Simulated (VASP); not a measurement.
# Ta2O5 (P1) in VASP: a series of runs

Runs on Ta2O5. Level: r2SCAN. Tasks: single point.

Everything below comes from runs of VASP 6.6.1. Logs are shortened: lines on timing, memory, paths and dates and some standing lists are left out, and cuts for length are marked.

### 1 The cell of the first run

The typed cell holds 7 atoms: a = 3.958 Å, b = 3.958 Å, c = 5.768 Å, α = 111.11°, β = 111.11°, γ = 80.79°.

### 2 Single point, r2SCAN

POSCAR

```
Ta2O5
1.0
    3.0140615553     -2.5646497160      0.0080547645
    3.0140615553      2.5646497160      0.0080547645
   -2.7406136253      0.0000000000      5.0749196123
Ta O
2 5
Direct
    0.2283136835      0.1530344410      0.2937755656
    0.8469655590      0.7716863165      0.7062244344
    0.6405020447      0.2242136944      0.6332151854
    0.2438459684      0.1212404600      0.9450463414
    0.2842421100      0.7305903124      0.4853944289
    0.8935919624      0.7709864540      0.0257425164
    0.7906187280      0.3743303777      0.3375736724
```

INCAR.step1

```
PREC = Accurate
ENCUT = 520
ISMEAR = 0
SIGMA = 0.05
LREAL = False
LASPH = True
NELM = 100
NBANDS = 35
GGA = PE
ALGO = Normal
EDIFF = 1E-4
LWAVE = True
LCHARG = False
```

INCAR.step2

```
PREC = Accurate
ENCUT = 520
EDIFF = 1E-6
ISMEAR = 0
SIGMA = 0.05
LREAL = False
LASPH = True
NELM = 100
ALGO = Normal
ISIF = 2
LWAVE = False
LCHARG = False
METAGGA = R2SCAN
LMIXTAU = True
NBANDS = 35
ISTART = 1
```

KPOINTS

```
regular mesh
0
Gamma
  6 6 6
```

Potentials or basis: VASP PAW PBE potentials, release 64 (Ta_pv, O).

On the command line:

```console
$ cat potpaw_PBE.64/Ta_pv/POTCAR potpaw_PBE.64/O/POTCAR > POTCAR
$ cp INCAR.step1 INCAR
$ mpirun -np 1 vasp_std > vasp.out
$ cp INCAR.step2 INCAR
$ mpirun -np 1 vasp_std > vasp.out
```

OUTCAR:

```text
PREC = Accurate
   ENCUT = 520
   EDIFF = 1E-6
   ISMEAR = 0
   LREAL = False
   LASPH = True
   NELM = 100
   ISIF = 2
   METAGGA = R2SCAN
   ISTART = 1

 ion  position               nearest neighbor table
   1  0.228  0.153  0.294-   7 1.87   6 1.98   4 1.99   3 2.01   5 2.16   5 2.26   7 2.42   2 3.07
                             2 3.34   2 3.34   2 3.34
   2  0.847  0.772  0.706-   6 1.79   3 1.97   4 2.01   7 2.10   5 2.13   3 2.28   5 2.45   1 3.07
                             1 3.34   1 3.34   1 3.34
   3  0.641  0.224  0.633-   2 1.97   1 2.01   2 2.28
   4  0.244  0.121  0.945-   1 1.99   2 2.01
   5  0.284  0.731  0.485-   2 2.13   1 2.16   1 2.26   2 2.45
   6  0.894  0.771  0.026-   2 1.79   1 1.98
   7  0.791  0.374  0.338-   1 1.87   2 2.10   1 2.42

  LATTYP: Found a base centered monoclinic cell.
 ALAT       =     6.0281446361
 B/A-ratio  =     0.8508918982
 C/A-ratio  =     0.9567867228
 COS(beta)  =    -0.4728168814

  Lattice vectors:

 A1 = (   3.0140615553,  -2.5646497160,   0.0080547645)
 A2 = (   3.0140615553,   2.5646497160,   0.0080547645)
 A3 = (  -2.7406136253,   0.0000000000,   5.0749196123)

Analysis of symmetry for initial positions (statically):
=====================================================================
 Subroutine PRICEL returns:
 Original cell was already a primitive cell.

 Routine SETGRP: Setting up the symmetry group for a
 base centered monoclinic supercell.

 Subroutine GETGRP returns: Found  1 space group operations
 (whereof  1 operations were pure point group operations)
 out of a pool of  4 trial point group operations.

The static configuration has the point symmetry C_1 .

Analysis of symmetry for dynamics (positions and initial velocities):
=====================================================================
 Subroutine PRICEL returns:
 Original cell was already a primitive cell.

 Routine SETGRP: Setting up the symmetry group for a
 base centered monoclinic supercell.

 Subroutine GETGRP returns: Found  1 space group operations
 (whereof  1 operations were pure point group operations)
 out of a pool of  4 trial point group operations.

The dynamic configuration has the point symmetry C_1 .

 Subroutine INISYM returns: Found  1 space group operations
 (whereof  1 operations are pure point group operations),
 and found     1 'primitive' translations

----------------------------------------------------------------------------------------

                                     Primitive cell

  volume of cell :      78.5716

  direct lattice vectors                    reciprocal lattice vectors
     3.014061555 -2.564649716  0.008054765     0.165650051 -0.194958398  0.089456154
     3.014061555  2.564649716  0.008054765     0.165650051  0.194958398  0.089456154
    -2.740613625  0.000000000  5.074919612    -0.000525830  0.000000000  0.196763492

  length of vectors
     3.957532072  3.957532072  5.767648751     0.271018671  0.271018671  0.196764194

  position of ions in fractional coordinates (direct lattice)
     0.228313683  0.153034441  0.293775566
     0.846965559  0.771686317  0.706224434
     0.640502045  0.224213694  0.633215185
     0.243845968  0.121240460  0.945046341
     0.284242110  0.730590312  0.485394429
     0.893591962  0.770986454  0.025742516
     0.790618728  0.374330378  0.337573672

  ion indices of the primitive-cell ions
   primitive index   ion index
                 1           1
                 2           2
                 3           3
                 4           4
                 5           5
                 6           6
                 7           7

----------------------------------------------------------------------------------------

 KPOINTS: regular mesh

Automatic generation of k-mesh.
 Grid dimensions read from file:
 generate k-points for:    6    6    6

 Generating k-lattice:

  Cartesian coordinates                     Fractional coordinates (reciprocal lattice)
     0.027608342 -0.032493066  0.014909359     0.166666667  0.000000000 -0.000000000
     0.027608342  0.032493066  0.014909359     0.000000000  0.166666667 -0.000000000
    -0.000087638  0.000000000  0.032793915     0.000000000  0.000000000  0.166666667

  Length of vectors
     0.045169778  0.045169778  0.032794032

  Shift w.r.t. Gamma in fractional coordinates (k-lattice)
     0.000000000  0.000000000  0.000000000

 Subroutine IBZKPT returns following result:
 ===========================================

 Found    112 irreducible k-points:

 Following reciprocal coordinates:
            Coordinates               Weight
  0.000000  0.000000  0.000000      1.000000
  0.166667  0.000000  0.000000      2.000000
 -0.000000 -0.166667  0.000000      2.000000
  0.333333  0.000000  0.000000      2.000000
 -0.000000 -0.333333 -0.000000      2.000000
  0.500000  0.000000  0.000000      1.000000
[... 16 lines left out ...]
 -0.000000 -0.166667 -0.166667      2.000000
  0.333333  0.000000  0.166667      2.000000
 [... further k-points ...]
   k-points           NKPTS =    112   k-points in BZ     NKDIM =    112   number of bands    NBANDS=     35
   number of dos      NEDOS =    301   number of ions     NIONS =      7
   total plane-waves  NPLWV =  43200
   dimension x,y,z NGX =    30 NGY =   30 NGZ =   48
   dimension x,y,z NGXF=    60 NGYF=   60 NGZF=   96
   ions per type =               2   5
   NGX,Y,Z   is equivalent  to a cutoff of  12.60, 12.60, 13.84 a.u.
   NGXF,Y,Z  is equivalent  to a cutoff of  25.20, 25.20, 27.67 a.u.
 SYSTEM =  unknown system
   PREC   = accura    normal or accurate (medium, high low for compatibility)
   ISTART =      1    job   : 0-new  1-cont  2-samecut
   ICHARG =      0    charge: 1-file 2-atom 10-const
   ISPIN  =      1    spin polarized calculation?
   LNONCOLLINEAR =      F non collinear calculations
   LSORBIT =      F    spin-orbit coupling
   LASPH  =      T    aspherical Exc in radial PAW
   ENCUT  =  520.0 eV  38.22 Ry    6.18 a.u.   7.36  7.36 10.72*2*pi/ulx,y,z
   NELM   =    100;   NELMIN=  2; NELMDL=  0     # of ELM steps
   EDIFF  = 0.1E-05   stopping-criterion for ELM
   LREAL  =      F    real-space projection
   EDIFFG = 0.1E-04   stopping-criterion for IOM
   NSW    =      0    number of steps for IOM
   IBRION =     -1    ionic relax: 0-MD 1-quasi-New 2-CG
   NFREE  =      0    steps in history (QN), initial steepest desc. (CG)
   ISIF   =      2    stress and relaxation
   ISYM   =      2    0-nonsym 1-usesym 2-fastsym
   POTIM  = 0.5000    time-step for ionic-motion
   TEBEG  =    0.0;   TEEND  =   0.0 temperature during run
   PSTRESS=    0.0 pullay stress
   NELECT =      52.0000    total number of electrons
   NUPDOWN=      -1.0000    fix difference up-down
   EMIN   =  10.00;   EMAX   =-10.00  energy-range for DOS
   EFERMI =   0.00;   METHOD = LEGACY
   ISMEAR =     0;   SIGMA  =   0.05  broadening in eV -4-tet -1-fermi 0-gaus
   EFERMI_NEDOS =   21; number of points for ismear=-14 and -15
   IALGO  =     38    algorithm
   IMIX   =      4    mixing-type and parameters
     AMIX     =   0.40;   BMIX     =  1.00
     AMIX_MAG =   1.60;   BMIX_MAG =  1.00
  volume/ion in A,a.u.               =      11.22        75.75
  Fermi-wavevector in a.u.,A,eV,Ry     =   1.426661  2.695998 27.692768  2.035361
  Thomas-Fermi vector in A             =   2.546914
   LORBIT       =      0    0 simple, 1 ext, 2 COOP (PROOUT), +10 PAW based schemes
   METAGGA = R2SCAN    functional components
   LHFCALC =     F    Hartree Fock is set to
   AEXX    =    0.0000 exact exchange contribution
   IVDW    =     0    specifies the selected vdW correction
   LEPSILON=     F    determine dielectric tensor
   LRPA    =     F    only Hartree local field effects (RPA)
 non-spin polarized calculation
 Gauss-broadening in eV      SIGMA  =   0.05
  energy-cutoff  :      520.00
  volume of cell :       78.57
 maximum number of plane-waves:      2136
 NGX is ok and might be reduce to    30
   NGX = 15   NGY = 15   NGZ = 21

 number of electron      52.0000013 magnetization

 Free energy of the ion-electron system (eV)
  ---------------------------------------------------
  ext. energy  EPLUGINS =         0.00000000
  ---------------------------------------------------
  free energy    TOTEN  =      -145.42516629 eV

  energy without entropy =     -145.42516629  energy(sigma->0) =     -145.42516629

 E-fermi :   3.0498     XC(G=0): -12.1062

 val. band max:        2.8275783564   @ k =   0.0000   0.0000   0.0000
 cond. band min:       5.5181160304   @ k =   0.5000   0.0000   0.0000
 fundamental gap:      2.6905376739
 Fermi energy:         3.0498108958

 k-point     1 :       0.0000    0.0000    0.0000
  band No.  band energies     occupation
      1     -33.3559      2.00000
      2     -33.1453      2.00000
      3     -32.9900      2.00000
      4     -32.9193      2.00000
      5     -32.8967      2.00000
      6     -32.7026      2.00000
[... 27 lines left out ...]
     34       9.7443      0.00000
     35      10.4295      0.00000

 k-point     2 :       0.1667    0.0000    0.0000
  band No.  band energies     occupation
      1     -33.3433      2.00000
      2     -33.1464      2.00000
      3     -33.0015      2.00000
      4     -32.9320      2.00000
      5     -32.8915      2.00000
      6     -32.7189      2.00000
[... 27 lines left out ...]
     34       9.9197      0.00000
     35      10.4072      0.00000

 k-point     3 :      -0.0000   -0.1667    0.0000
  band No.  band energies     occupation
      1     -33.3429      2.00000
      2     -33.1494      2.00000
      3     -32.9970      2.00000
      4     -32.9269      2.00000
      5     -32.8985      2.00000
      6     -32.7224      2.00000
[... 27 lines left out ...]
     34       9.9956      0.00000
     35      10.3351      0.00000
[... 723 lines left out ...]
 k-point    23 :      -0.0000   -0.1667   -0.1667
  band No.  band energies     occupation
      1     -33.2975      2.00000
      2     -33.1615      2.00000
      3     -33.0001      2.00000
      4     -32.9284      2.00000
      5     -32.8865      2.00000
      6     -32.7682      2.00000
[... 27 lines left out ...]
     34       9.9031      0.00000
     35      10.3382      0.00000

 k-point    24 :       0.3333    0.0000    0.1667
  band No.  band energies     occupation
      1     -33.2966      2.00000
      2     -33.1314      2.00000
      3     -33.0402      2.00000
      4     -32.9296      2.00000
      5     -32.9208      2.00000
      6     -32.7650      2.00000
[... 27 lines left out ...]
     34      10.2156      0.00000
     35      10.5862      0.00000

 [... further k-points ...]

------------------------ aborting loop because EDIFF is reached ----------------------------------------

  FORCE on cell =-STRESS in cart. coord.  units (eV):
  Direction    XX          YY          ZZ          XY          YZ          ZX
  --------------------------------------------------------------------------------------
  -------------------------------------------------------------------------------------
  Total        1.3810596      0.8186335      3.5522001     -1.1017259      0.4259862     -0.3439927
  in kB       28.1616027     16.6930014     72.4339813    -22.4656249      8.6864125     -7.0144580
  external PRESSURE =      39.0961952 kB  Pullay stress =       0.0000000 kB

 VOLUME and BASIS-vectors are now :
 -----------------------------------------------------------------------------
  energy-cutoff  :      520.00
  volume of cell :       78.57
      direct lattice vectors                 reciprocal lattice vectors
     3.014061555 -2.564649716  0.008054765     0.165650051 -0.194958398  0.089456154
     3.014061555  2.564649716  0.008054765     0.165650051  0.194958398  0.089456154
    -2.740613625  0.000000000  5.074919612    -0.000525830  0.000000000  0.196763492

 POSITION                                       TOTAL-FORCE (eV/Angst)
 -----------------------------------------------------------------------------------
      0.34428     -0.19306      1.49396         1.547601     -0.343285     -1.275759
      2.94323     -0.19306      3.59707         1.913559      0.407480     -2.577483
      0.87091     -1.06763      3.22048        -0.243280     -0.022547      0.589660
     -1.48961     -0.31444      4.79897        -1.103886      0.042549      0.845251
      1.72849      1.14473      2.47151         0.160313     -0.001178     -0.001485
      4.94659     -0.31444      0.14405        -1.943911     -0.215487      2.075086
      2.58607     -1.06763      1.72254        -0.330397      0.132469      0.344729
 -----------------------------------------------------------------------------------
    total drift:                                0.000029     -0.001402      0.000528

  FREE ENERGIE OF THE ION-ELECTRON SYSTEM (eV)
  ---------------------------------------------------
  free  energy   TOTEN  =      -145.4251662887 eV

  energy  without entropy=     -145.4251662887  energy(sigma->0) =     -145.42516629
```

Wall time 15 min (1 thread of Intel Xeon Platinum 8488C (Sapphire Rapids), shared host); peak memory 0.37 GiB.

What came out:

| Quantity | Value |
| --- | --- |
| Free energy | -145.4252 eV |
| Pressure | 3.9 GPa |
| Largest force | 3.236 eV/Å |
| Band gap on the k mesh | 2.69 eV (least direct gap 3.16 eV) |

Forces on the atoms (eV/Å):
```
Ta   1.548 -0.343 -1.276
Ta   1.914  0.407 -2.577
O   -0.243 -0.023  0.590
O   -1.104  0.043  0.845
O    0.160 -0.001 -0.001
O   -1.944 -0.215  2.075
O   -0.330  0.132  0.345
```

Stress tensor (GPa, compression positive):
```
 2.82 -2.25 -0.70
-2.25  1.67  0.87
-0.70  0.87  7.24
```

Levels at points of the mesh, in eV from the valence-band top:
```csv
k point,band 23,band 24,band 25,band 26,band 27,band 28,band 29,band 30
"(0.00, 0.00, 0.00)",-1.77,-1.31,-1.02,0.00,3.86,4.25,4.67,5.07
"(0.50, 0.00, 0.00)",-1.47,-0.94,-0.61,-0.47,2.69,4.06,4.55,5.20
"(0.00, 0.50, 0.00)",-1.67,-0.91,-0.86,-0.64,2.97,4.36,4.69,5.26
"(0.50, 0.50, 0.00)",-1.48,-1.04,-0.31,-0.21,3.35,3.45,4.41,5.25
"(0.00, 0.00, 0.50)",-1.74,-1.05,-0.89,-0.67,4.17,4.48,4.89,5.15
"(0.50, 0.00, 0.50)",-1.67,-1.09,-0.97,-0.37,3.57,3.94,4.70,5.15
"(0.00, 0.50, 0.50)",-1.73,-1.24,-0.96,-0.68,3.68,4.39,4.59,5.44
"(0.50, 0.50, 0.50)",-1.47,-1.01,-0.54,-0.11,3.30,3.83,4.02,4.90
```

Caveat: the cell differs from its parent crystal (all O atoms moved +0.113 Å, as atom 3 towards its neighbour atom 7 (O) at 2.277 Å); the stress differs along the axes, from 2 to 7 GPa; the PAW data sets were made with another functional, which shifts forces and pressure a little; spin-orbit coupling is left out, which moves the levels of the heavy elements. A k mesh can miss the band edges.

### 3 Single point, r2SCAN

POSCAR

```
Ta2O5
1.0
    3.0140615553     -2.5646497160      0.0080547645
    3.0140615553      2.5646497160      0.0080547645
   -2.7406136253      0.0000000000      5.0749196123
Ta O
2 5
Direct
    0.2283136835      0.1530344410      0.2937755656
    0.8469655590      0.7716863165      0.7062244344
    0.6355579039      0.2192695536      0.6429522328
    0.2389018276      0.1162963192      0.9547833888
    0.2792979692      0.7256461716      0.4951314763
    0.8886478216      0.7660423132      0.0354795638
    0.7856745872      0.3693862369      0.3473107198
```

INCAR.step1

```
SYSTEM = Ta2O5
PREC     = Accurate       ! precision mode
ENCUT    = 520            ! plane-wave cutoff, eV
ISMEAR   = 0              ! smearing method
SIGMA    = 0.05           ! smearing width, eV
LREAL    = .FALSE.        ! projectors in reciprocal space
LASPH    = .TRUE.         ! aspherical terms in the spheres
NELM     = 100            ! most SCF steps
NBANDS   = 35             ! bands
GGA      = PE             ! functional
ALGO     = Normal         ! electronic algorithm
EDIFF    = 1E-4           ! SCF threshold, eV
LWAVE    = .TRUE.         ! write WAVECAR
LCHARG   = .FALSE.        ! write CHGCAR
```

INCAR.step2

```
SYSTEM = Ta2O5
PREC     = Accurate       ! precision mode
ENCUT    = 520            ! plane-wave cutoff, eV
EDIFF    = 1E-6           ! SCF threshold, eV
ISMEAR   = 0              ! smearing method
SIGMA    = 0.05           ! smearing width, eV
LREAL    = .FALSE.        ! projectors in reciprocal space
LASPH    = .TRUE.         ! aspherical terms in the spheres
NELM     = 100            ! most SCF steps
ALGO     = Normal         ! electronic algorithm
ISIF     = 2              ! what is computed and relaxed
LWAVE    = .FALSE.        ! write WAVECAR
LCHARG   = .FALSE.        ! write CHGCAR
METAGGA  = R2SCAN         ! meta-GGA
LMIXTAU  = .TRUE.       
NBANDS   = 35             ! bands
ISTART   = 1
```

KPOINTS

```
Automatic mesh
0
G
  6 6 6
  0 0 0
```

Potentials or basis: VASP PAW PBE potentials, release 64 (Ta_pv, O).

On the command line:

```console
$ cat potpaw_PBE.64/Ta_pv/POTCAR potpaw_PBE.64/O/POTCAR > POTCAR
$ cp INCAR.step1 INCAR
$ mpirun -np 1 vasp_std > vasp.out
$ cp INCAR.step2 INCAR
$ mpirun -np 1 vasp_std > vasp.out
```

Wall time 16 min (1 thread of Intel Xeon Platinum 8488C (Sapphire Rapids), shared host); peak memory 0.37 GiB.

It converged, with:

```
Free energy            : -145.6796 eV
Pressure               : 2.2 GPa
Largest force          : 0.991 eV/Å
Band gap on the k mesh : 2.79 eV (least direct gap 3.37 eV)
```

Forces in eV/Å, atoms in the order of the input:
```
Ta   0.564 -0.199 -0.438
Ta   0.588  0.044 -0.796
O   -0.042  0.060  0.205
O   -0.293  0.019  0.291
O    0.058  0.033 -0.002
O   -0.718 -0.066  0.629
O   -0.157  0.110  0.111
```

Stress tensor (GPa, compression positive):
```
 1.84 -0.75  0.02
-0.75  1.44  0.31
 0.02  0.31  3.26
```

Levels at points of the mesh, in eV from the valence-band top:
```
           k point  band 24  band 25  band 26  band 27  band 28  band 29
(0.00, 0.00, 0.00)    -1.46    -1.04     0.00     3.94     4.26     4.62
(0.50, 0.00, 0.00)    -0.96    -0.71    -0.58     2.79     4.15     4.57
(0.00, 0.50, 0.00)    -0.95    -0.80    -0.64     2.89     4.27     4.60
(0.50, 0.50, 0.00)    -1.05    -0.33    -0.24     3.32     3.43     4.36
(0.00, 0.00, 0.50)    -1.09    -0.91    -0.74     4.39     4.48     4.67
(0.50, 0.00, 0.50)    -1.20    -1.09    -0.49     3.66     4.10     4.65
(0.00, 0.50, 0.50)    -1.35    -1.04    -0.60     3.71     4.24     4.60
(0.50, 0.50, 0.50)    -1.00    -0.57    -0.13     3.32     3.76     3.99
```

Caveat: the cell differs from its parent crystal (all O atoms moved +0.037 Å, as atom 3 towards its neighbour atom 7 (O) at 2.277 Å); the PAW data sets were made with another functional, which shifts forces and pressure a little; spin-orbit coupling is left out, which moves the levels of the heavy elements. A k mesh can miss the band edges.
